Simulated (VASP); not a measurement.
Input of a VASP 6.6.1 run:

POSCAR

```
LiInPt
1.0
    4.5481661183      0.0000000000      0.0000000000
   -2.2740825469      3.9388275029      0.0000000000
    0.0000000000      0.0000000000      2.9918641259
Li In Pt
1 1 1
Direct
    0.0000000000      0.0000000000      0.0000000000
    0.3333333333      0.6666666667      0.5000000000
    0.6666666667      0.3333333333      0.0000000000
```

The input INCAR.step1:

```
PREC = Accurate ; ENCUT = 520
ISMEAR = -1 ; SIGMA = 0.1
LREAL = False ; LASPH = True
NELM = 100 ; NBANDS = 20
GGA = PE ; ALGO = Normal
EDIFF = 1E-4 ; LWAVE = True
LCHARG = False
```

File INCAR.step2:

```
PREC = Accurate ; ENCUT = 520
EDIFF = 1E-6 ; ISMEAR = -1
SIGMA = 0.1 ; LREAL = False
LASPH = True ; NELM = 100
ALGO = Normal ; ISIF = 2
LWAVE = False ; LCHARG = False
METAGGA = R2SCAN ; LMIXTAU = True
NBANDS = 20 ; ISTART = 1
```

File KPOINTS:

```
Automatic mesh
0
Gamma
  8 8 10
```

Potentials or basis: VASP PAW PBE potentials, release 64 (Li_sv, In_d, Pt).

Command:

```console
$ cat potpaw_PBE.64/Li_sv/POTCAR potpaw_PBE.64/In_d/POTCAR potpaw_PBE.64/Pt/POTCAR > POTCAR
$ cp INCAR.step1 INCAR
$ mpirun -np 1 vasp_std > vasp.out
$ cp INCAR.step2 INCAR
$ mpirun -np 1 vasp_std > vasp.out
```

**Question.** Estimate the band gap on the k mesh.

**Answer.** Zero (band 13 reaches 9.85 eV, above the bottom of band 14 at 5.33 eV).

Caveat: spin-orbit coupling is left out, which moves the levels of the heavy elements.

Timing: the r2SCAN single point behind this (3 atoms in its input) took 2.9 min of wall time on one MPI rank of Intel Xeon Platinum 8559C (Emerald Rapids). The host was shared with other jobs, which can slow a run.
